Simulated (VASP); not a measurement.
# Cs2NaAlH6 (Fm-3m) in VASP: notebook

Cs2NaAlH6 is run at these levels: r2SCAN; tasks: single point.

All numbers are computed with VASP 6.6.1; they aren't measurements. Logs are shortened: lines on timing, memory, paths and dates and some standing lists are left out, and cuts for length are marked.

## (1) The cell of the first run

The structure is cubic, space group Fm-3m (No. 225). Conventional cell: a = 8.626 Å, b = 8.626 Å, c = 8.626 Å, α = 90.00°, β = 90.00°, γ = 90.00°. Cs (site symmetry -43m) has 12 H at 3.07 Å and 4 Na at 3.74 Å and 4 Al at 3.74 Å within 4.0 Å. Within 3.3 Å of Na (site symmetry m-3m) lie 6 H at 2.51 Å. Al (site symmetry m-3m) has 6 H at 1.80 Å within 2.4 Å. Within 2.4 Å of H (site symmetry 4mm) lie 1 Al at 1.80 Å.

## (2) Single point, r2SCAN

File POSCAR:

```
Cs2NaAlH6
1.0
    6.0994450000      0.0000000000      0.0000000000
    3.0497225000      5.2822743190      0.0000000000
    3.0497225000      1.7607581063      4.9801759881
Cs Na Al H
2 1 1 6
Direct
    0.2500000000      0.2500000000      0.2500000000
    0.7500000000      0.7500000000      0.7500000000
    0.5000000000      0.5000000000      0.5000000000
    0.0000000000      0.0000000000      0.0000000000
    0.2087550000      0.7912450000      0.7912450000
    0.2087550000      0.7912450000      0.2087550000
    0.7912450000      0.2087550000      0.7912450000
    0.7912450000      0.7912450000      0.2087550000
    0.2087550000      0.2087550000      0.7912450000
    0.7912450000      0.2087550000      0.2087550000
```

File INCAR.step1:

```
PREC = Accurate
ENCUT = 520
ISMEAR = 1
SIGMA = 0.1
LREAL = F
LASPH = T
NELM = 100
NBANDS = 28
GGA = PE
ALGO = Normal
EDIFF = 1E-4
LWAVE = T
LCHARG = F
```

File INCAR.step2:

```
PREC = Accurate
ENCUT = 520
EDIFF = 1E-7
ISMEAR = 1
SIGMA = 0.1
LREAL = F
LASPH = T
NELM = 100
ALGO = Normal
ISIF = 2
LWAVE = F
LCHARG = T
METAGGA = R2SCAN
LMIXTAU = T
LELF = T
LVHAR = T
NBANDS = 28
ISTART = 1
```

File KPOINTS:

```
Automatic mesh
0
Gamma
  4 4 4
```

Potentials or basis: VASP PAW PBE potentials, release 64 (Cs_sv, Na_pv, Al, H).

Run with:

```bash
$ cat potpaw_PBE.64/Cs_sv/POTCAR potpaw_PBE.64/Na_pv/POTCAR potpaw_PBE.64/Al/POTCAR potpaw_PBE.64/H/POTCAR > POTCAR
$ cp INCAR.step1 INCAR
$ mpirun -np 1 vasp_std > vasp.out
$ cp INCAR.step2 INCAR
$ mpirun -np 1 vasp_std > vasp.out
```

OUTCAR:

```text
PREC = Accurate
   ENCUT = 520
   EDIFF = 1E-7
   ISMEAR = 1
   LREAL = F
   LASPH = T
   NELM = 100
   ISIF = 2
   METAGGA = R2SCAN
   ISTART = 1

 ion  position               nearest neighbor table
   1  0.250  0.250  0.250-
   2  0.750  0.750  0.750-
   3  0.500  0.500  0.500-
   4  0.000  0.000  0.000-   5 1.80  10 1.80   7 1.80   8 1.80   9 1.80   6 1.80
   5  0.209  0.791  0.791-   4 1.80
   6  0.209  0.791  0.209-   4 1.80
   7  0.791  0.209  0.791-   4 1.80
   8  0.791  0.791  0.209-   4 1.80
   9  0.209  0.209  0.791-   4 1.80
  10  0.791  0.209  0.209-   4 1.80

  LATTYP: Found a face centered cubic cell.
 ALAT       =     8.6259178420

  Lattice vectors:

 A1 = (   6.0994450000,   0.0000000000,   0.0000000000)
 A2 = (   3.0497225000,   5.2822743190,   0.0000000000)
 A3 = (   3.0497225000,   1.7607581063,   4.9801759881)

Analysis of symmetry for initial positions (statically):
=====================================================================
 Subroutine PRICEL returns:
 Original cell was already a primitive cell.

 Routine SETGRP: Setting up the symmetry group for a
 face centered cubic supercell.

 Subroutine GETGRP returns: Found 48 space group operations
[... 9 lines left out ...]

 Routine SETGRP: Setting up the symmetry group for a
 face centered cubic supercell.

 Subroutine GETGRP returns: Found 48 space group operations
[... 11 lines left out ...]
                                     Primitive cell

  volume of cell :     160.4560

  direct lattice vectors                    reciprocal lattice vectors
     6.099445000  0.000000000  0.000000000     0.163949343 -0.094656197 -0.066932039
     3.049722500  5.282274319  0.000000000     0.000000000  0.189312395 -0.066932039
     3.049722500  1.760758106  4.980175988     0.000000000  0.000000000  0.200796117

  length of vectors
     6.099445000  6.099445000  6.099445000     0.200796117  0.200796117  0.200796117

  position of ions in fractional coordinates (direct lattice)
     0.250000000  0.250000000  0.250000000
     0.750000000  0.750000000  0.750000000
     0.500000000  0.500000000  0.500000000
     0.000000000  0.000000000  0.000000000
     0.208755000  0.791245000  0.791245000
     0.208755000  0.791245000  0.208755000
     0.791245000  0.208755000  0.791245000
     0.791245000  0.791245000  0.208755000
     0.208755000  0.208755000  0.791245000
     0.791245000  0.208755000  0.208755000

  ion indices of the primitive-cell ions
   primitive index   ion index
                 1           1
                 2           2
                 3           3
                 4           4
                 5           5
                 6           6
                 7           7
                 8           8
                 9           9
                10          10

----------------------------------------------------------------------------------------

 KPOINTS: Automatic mesh

Automatic generation of k-mesh.
 Grid dimensions read from file:
 generate k-points for:    4    4    4

 Generating k-lattice:

  Cartesian coordinates                     Fractional coordinates (reciprocal lattice)
     0.040987336 -0.023664049 -0.016733010     0.250000000  0.000000000  0.000000000
     0.000000000  0.047328099 -0.016733010     0.000000000  0.250000000 -0.000000000
     0.000000000  0.000000000  0.050199029     0.000000000  0.000000000  0.250000000

  Length of vectors
     0.050199029  0.050199029  0.050199029

  Shift w.r.t. Gamma in fractional coordinates (k-lattice)
     0.000000000  0.000000000  0.000000000

 Subroutine IBZKPT returns following result:
 ===========================================

 Found      8 irreducible k-points:

 Following reciprocal coordinates:
            Coordinates               Weight
  0.000000  0.000000  0.000000      1.000000
  0.250000  0.000000 -0.000000      8.000000
  0.500000  0.000000 -0.000000      4.000000
  0.250000  0.250000 -0.000000      6.000000
  0.500000  0.250000 -0.000000     24.000000
 -0.250000  0.250000  0.000000     12.000000
  0.500000  0.500000 -0.000000      3.000000
 -0.250000  0.500000  0.250000      6.000000
   k-points           NKPTS =      8   k-points in BZ     NKDIM =      8   number of bands    NBANDS=     28
   number of dos      NEDOS =    301   number of ions     NIONS =     10
   total plane-waves  NPLWV = 110592
   dimension x,y,z NGX =    48 NGY =   48 NGZ =   48
   dimension x,y,z NGXF=    96 NGYF=   96 NGZF=   96
   ions per type =               2   1   1   6
   NGX,Y,Z   is equivalent  to a cutoff of  13.08, 13.08, 13.08 a.u.
   NGXF,Y,Z  is equivalent  to a cutoff of  26.17, 26.17, 26.17 a.u.
 SYSTEM =  unknown system
   PREC   = accura    normal or accurate (medium, high low for compatibility)
   ISTART =      1    job   : 0-new  1-cont  2-samecut
   ICHARG =      0    charge: 1-file 2-atom 10-const
   ISPIN  =      1    spin polarized calculation?
   LNONCOLLINEAR =      F non collinear calculations
   LSORBIT =      F    spin-orbit coupling
   LASPH  =      T    aspherical Exc in radial PAW
   ENCUT  =  520.0 eV  38.22 Ry    6.18 a.u.  11.34 11.34 11.34*2*pi/ulx,y,z
   NELM   =    100;   NELMIN=  2; NELMDL=  0     # of ELM steps
   EDIFF  = 0.1E-06   stopping-criterion for ELM
   LREAL  =      F    real-space projection
   EDIFFG = 0.1E-05   stopping-criterion for IOM
   NSW    =      0    number of steps for IOM
   IBRION =     -1    ionic relax: 0-MD 1-quasi-New 2-CG
   NFREE  =      0    steps in history (QN), initial steepest desc. (CG)
   ISIF   =      2    stress and relaxation
   ISYM   =      2    0-nonsym 1-usesym 2-fastsym
   POTIM  = 0.5000    time-step for ionic-motion
   TEBEG  =    0.0;   TEEND  =   0.0 temperature during run
   PSTRESS=    0.0 pullay stress
   NELECT =      34.0000    total number of electrons
   NUPDOWN=      -1.0000    fix difference up-down
   EMIN   =  10.00;   EMAX   =-10.00  energy-range for DOS
   EFERMI =   0.00;   METHOD = LEGACY
   ISMEAR =     1;   SIGMA  =   0.10  broadening in eV -4-tet -1-fermi 0-gaus
   EFERMI_NEDOS =   21; number of points for ismear=-14 and -15
   IALGO  =     38    algorithm
   IMIX   =      4    mixing-type and parameters
     AMIX     =   0.40;   BMIX     =  1.00
     AMIX_MAG =   1.60;   BMIX_MAG =  1.00
  volume/ion in A,a.u.               =      16.05       108.28
  Fermi-wavevector in a.u.,A,eV,Ry     =   0.975998  1.844370 12.960543  0.952573
  Thomas-Fermi vector in A             =   2.106582
   LORBIT       =      0    0 simple, 1 ext, 2 COOP (PROOUT), +10 PAW based schemes
   METAGGA = R2SCAN    functional components
   LHFCALC =     F    Hartree Fock is set to
   AEXX    =    0.0000 exact exchange contribution
   IVDW    =     0    specifies the selected vdW correction
   LEPSILON=     F    determine dielectric tensor
   LRPA    =     F    only Hartree local field effects (RPA)
 non-spin polarized calculation
 Methfessel and Paxton  Order N= 1 SIGMA  =   0.10
  energy-cutoff  :      520.00
  volume of cell :      160.46
 maximum number of plane-waves:      4339
 NGX is ok and might be reduce to    48
   NGX = 23   NGY = 23   NGZ = 23

 number of electron      33.9999996 magnetization

 Free energy of the ion-electron system (eV)
  ---------------------------------------------------
  ext. energy  EPLUGINS =         0.00000000
  ---------------------------------------------------
  free energy    TOTEN  =       -84.32095143 eV

  energy without entropy =      -84.32124749  energy(sigma->0) =      -84.32105011

 E-fermi :   0.3546     XC(G=0):  -8.7421

 val. band max:        0.2709419468   @ k =   0.5000   0.5000  -0.0000
 cond. band min:       2.9936000039   @ k =   0.0000   0.0000   0.0000
 fundamental gap:      2.7226580571
 Fermi energy:         0.3546274747

 k-point     1 :       0.0000    0.0000    0.0000
  band No.  band energies     occupation
      1     -23.9525      2.00000
      2     -23.9522      2.00000
      3     -23.9522      2.00000
      4     -20.7248      2.00000
      5     -20.5761      2.00000
      6      -7.4335      2.00000
[... 20 lines left out ...]
     27       9.2717      0.00000
     28       9.2717      0.00000

 k-point     2 :       0.2500    0.0000   -0.0000
  band No.  band energies     occupation
      1     -23.9525      2.00000
      2     -23.9523      2.00000
      3     -23.9522      2.00000
      4     -20.7013      2.00000
      5     -20.5964      2.00000
      6      -7.5099      2.00000
[... 20 lines left out ...]
     27       8.9725      0.00000
     28       8.9725      0.00000

 k-point     3 :       0.5000    0.0000   -0.0000
  band No.  band energies     occupation
      1     -23.9527      2.00000
      2     -23.9524      2.00000
      3     -23.9522      2.00000
      4     -20.6476      2.00000
      5     -20.6470      2.00000
      6      -7.6628      2.00000
[... 20 lines left out ...]
     27       8.0662      0.00000
     28       9.4402      0.00000

 k-point     4 :       0.2500    0.2500   -0.0000
  band No.  band energies     occupation
      1     -23.9526      2.00000
      2     -23.9523      2.00000
      3     -23.9522      2.00000
      4     -20.6975      2.00000
      5     -20.5989      2.00000
      6      -7.6428      2.00000
[... 20 lines left out ...]
     27       9.4236      0.00000
     28       9.4569      0.00000

 k-point     5 :       0.5000    0.2500   -0.0000
  band No.  band energies     occupation
      1     -23.9527      2.00000
      2     -23.9524      2.00000
      3     -23.9523      2.00000
      4     -20.6637      2.00000
      5     -20.6292      2.00000
      6      -7.9159      2.00000
[... 20 lines left out ...]
     27       8.3321      0.00000
     28       9.4462      0.00000

 k-point     6 :      -0.2500    0.2500    0.0000
  band No.  band energies     occupation
      1     -23.9526      2.00000
      2     -23.9524      2.00000
      3     -23.9522      2.00000
      4     -20.6718      2.00000
      5     -20.6225      2.00000
      6      -7.8023      2.00000
[... 20 lines left out ...]
     27       8.1176      0.00000
     28       9.5063      0.00000

 k-point     7 :       0.5000    0.5000   -0.0000
  band No.  band energies     occupation
      1     -23.9528      2.00000
      2     -23.9524      2.00000
      3     -23.9522      2.00000
      4     -20.6697      2.00000
      5     -20.6215      2.00000
      6      -8.0969      2.00000
[... 20 lines left out ...]
     27       9.6299      0.00000
     28       9.7874      0.00000

 k-point     8 :      -0.2500    0.5000    0.2500
  band No.  band energies     occupation
      1     -23.9527      2.00000
      2     -23.9524      2.00000
      3     -23.9523      2.00000
      4     -20.6457      2.00000
      5     -20.6457      2.00000
      6      -8.0141      2.00000
[... 20 lines left out ...]
     27       8.0760      0.00000
     28       8.0760      0.00000

------------------------ aborting loop because EDIFF is reached ----------------------------------------

  FORCE on cell =-STRESS in cart. coord.  units (eV):
  Direction    XX          YY          ZZ          XY          YZ          ZX
  --------------------------------------------------------------------------------------
  -------------------------------------------------------------------------------------
  Total       -0.4789761     -0.4789761     -0.4789761      0.0000000      0.0000000      0.0000000
  in kB       -4.7826482     -4.7826482     -4.7826482      0.0000000      0.0000000      0.0000000
  external PRESSURE =      -4.7826482 kB  Pullay stress =       0.0000000 kB

 VOLUME and BASIS-vectors are now :
 -----------------------------------------------------------------------------
  energy-cutoff  :      520.00
  volume of cell :      160.46
      direct lattice vectors                 reciprocal lattice vectors
     6.099445000  0.000000000  0.000000000     0.163949343 -0.094656197 -0.066932039
     3.049722500  5.282274319  0.000000000     0.000000000  0.189312395 -0.066932039
     3.049722500  1.760758106  4.980175988     0.000000000  0.000000000  0.200796117

 POSITION                                       TOTAL-FORCE (eV/Angst)
 -----------------------------------------------------------------------------------
      3.04972      1.76076      1.24504        -0.000000      0.000000     -0.000000
      9.14917      5.28227      3.73513        -0.000000      0.000000     -0.000000
      6.09945      3.52152      2.49009        -0.000000      0.000000     -0.000000
      0.00000      0.00000      0.00000        -0.000000      0.000000     -0.000000
      6.09945      5.57276      3.94054        -0.000000      0.051371      0.036325
      4.32301      4.54714      1.03964        -0.044488      0.025685     -0.036325
      7.87588      2.49589      3.94054         0.044488     -0.025685      0.036325
      7.87588      4.54714      1.03964         0.044488      0.025685     -0.036325
      4.32301      2.49589      3.94054        -0.044488     -0.025685      0.036325
      6.09945      1.47027      1.03964        -0.000000     -0.051371     -0.036325
 -----------------------------------------------------------------------------------
    total drift:                               -0.000000     -0.000000     -0.000000

  FREE ENERGIE OF THE ION-ELECTRON SYSTEM (eV)
  ---------------------------------------------------
  free  energy   TOTEN  =       -84.3209514254 eV

  energy  without entropy=      -84.3212474872  energy(sigma->0) =      -84.32105011
```

Wall time 3.3 min (1 thread of AMD EPYC 7R13 (Zen 3), shared host); peak memory 0.35 GiB.

What came out:

```yaml
Free_energy: -84.3210 eV
Pressure: -0.5 GPa
Largest_force: 0.063 eV/Å
Band_gap_on_the_k_mesh: 2.72 eV (least direct gap 3.14 eV)
```

Forces on the atoms (eV/Å):
```
Cs   0.000  0.000  0.000
Cs   0.000  0.000  0.000
Na   0.000  0.000  0.000
Al   0.000  0.000  0.000
H    0.000  0.051  0.036
H   -0.044  0.026 -0.036
H    0.044 -0.026  0.036
H    0.044  0.026 -0.036
H   -0.044 -0.026  0.036
H    0.000 -0.051 -0.036
```

Caveat: the PAW data sets were made with another functional, which shifts forces and pressure a little; spin-orbit coupling is left out, which moves the levels of the heavy elements. A k mesh can miss the band edges.

## (3) Single point, r2SCAN

POSCAR is that of step 2.

File INCAR.step1:

```
SYSTEM = Cs2NaAlH6
PREC     = Accurate       ! precision mode
ENCUT    = 520            ! plane-wave cutoff, eV
ISMEAR   = 1              ! smearing method
SIGMA    = 0.1            ! smearing width, eV
LREAL    = .FALSE.        ! projectors in reciprocal space
LASPH    = .TRUE.         ! aspherical terms in the spheres
NELM     = 80             ! most SCF steps
NBANDS   = 28             ! bands
GGA      = PE             ! functional
ALGO     = Normal         ! electronic algorithm
EDIFF    = 1E-4           ! SCF threshold, eV
LWAVE    = .TRUE.         ! write WAVECAR
LCHARG   = .FALSE.        ! write CHGCAR
```

File INCAR.step2:

```
SYSTEM = Cs2NaAlH6
PREC     = Accurate       ! precision mode
ENCUT    = 520            ! plane-wave cutoff, eV
EDIFF    = 1E-6           ! SCF threshold, eV
ISMEAR   = 1              ! smearing method
SIGMA    = 0.1            ! smearing width, eV
LREAL    = .FALSE.        ! projectors in reciprocal space
LASPH    = .TRUE.         ! aspherical terms in the spheres
NELM     = 80             ! most SCF steps
ALGO     = Normal         ! electronic algorithm
ISIF     = 2              ! what is computed and relaxed
LWAVE    = .FALSE.        ! write WAVECAR
LCHARG   = .FALSE.        ! write CHGCAR
METAGGA  = R2SCAN         ! meta-GGA
LMIXTAU  = .TRUE.       
NBANDS   = 28             ! bands
ISTART   = 1
```

File KPOINTS:

```
Automatic mesh
0
G
  4 4 4
  0 0 0
```

Potentials or basis: VASP PAW PBE potentials, release 64 (Cs_sv, Na_pv, Al, H).

Run with:

```bash
$ cat potpaw_PBE.64/Cs_sv/POTCAR potpaw_PBE.64/Na_pv/POTCAR potpaw_PBE.64/Al/POTCAR potpaw_PBE.64/H/POTCAR > POTCAR
$ cp INCAR.step1 INCAR
$ mpirun -np 1 vasp_std > vasp.out
$ cp INCAR.step2 INCAR
$ mpirun -np 1 vasp_std > vasp.out
```

It took 3.1 min on 1 thread of AMD EPYC 7R13 (Zen 3), shared host; peak memory 0.35 GiB.

Results (log left out):

```yaml
Free_energy: -84.3210 eV
Pressure: -0.5 GPa
Largest_force: 0.063 eV/Å
Band_gap_on_the_k_mesh: 2.72 eV (least direct gap 3.14 eV)
```

Forces on the atoms (eV/Å):
```
Cs   0.000  0.000  0.000
Cs   0.000  0.000  0.000
Na   0.000  0.000  0.000
Al   0.000  0.000  0.000
H    0.000  0.051  0.036
H   -0.044  0.026 -0.036
H    0.044 -0.026  0.036
H    0.044  0.026 -0.036
H   -0.044 -0.026  0.036
H    0.000 -0.051 -0.036
```

Levels at points of the mesh, in eV from the valence-band top:
```tsv
k point	band 14	band 15	band 16	band 17	band 18	band 19	band 20	band 21
(0.00, 0.00, 0.00)	-2.38	-2.38	-0.42	-0.42	2.72	6.48	6.48	6.48
(0.50, 0.00, 0.00)	-1.90	-1.90	-0.39	-0.39	4.07	4.63	6.26	6.26
(0.50, 0.50, 0.00)	-1.57	-1.57	-0.97	0.00	4.35	5.18	5.50	5.50
```

Caveat: the PAW data sets were made with another functional, which shifts forces and pressure a little; spin-orbit coupling is left out, which moves the levels of the heavy elements. A k mesh can miss the band edges.
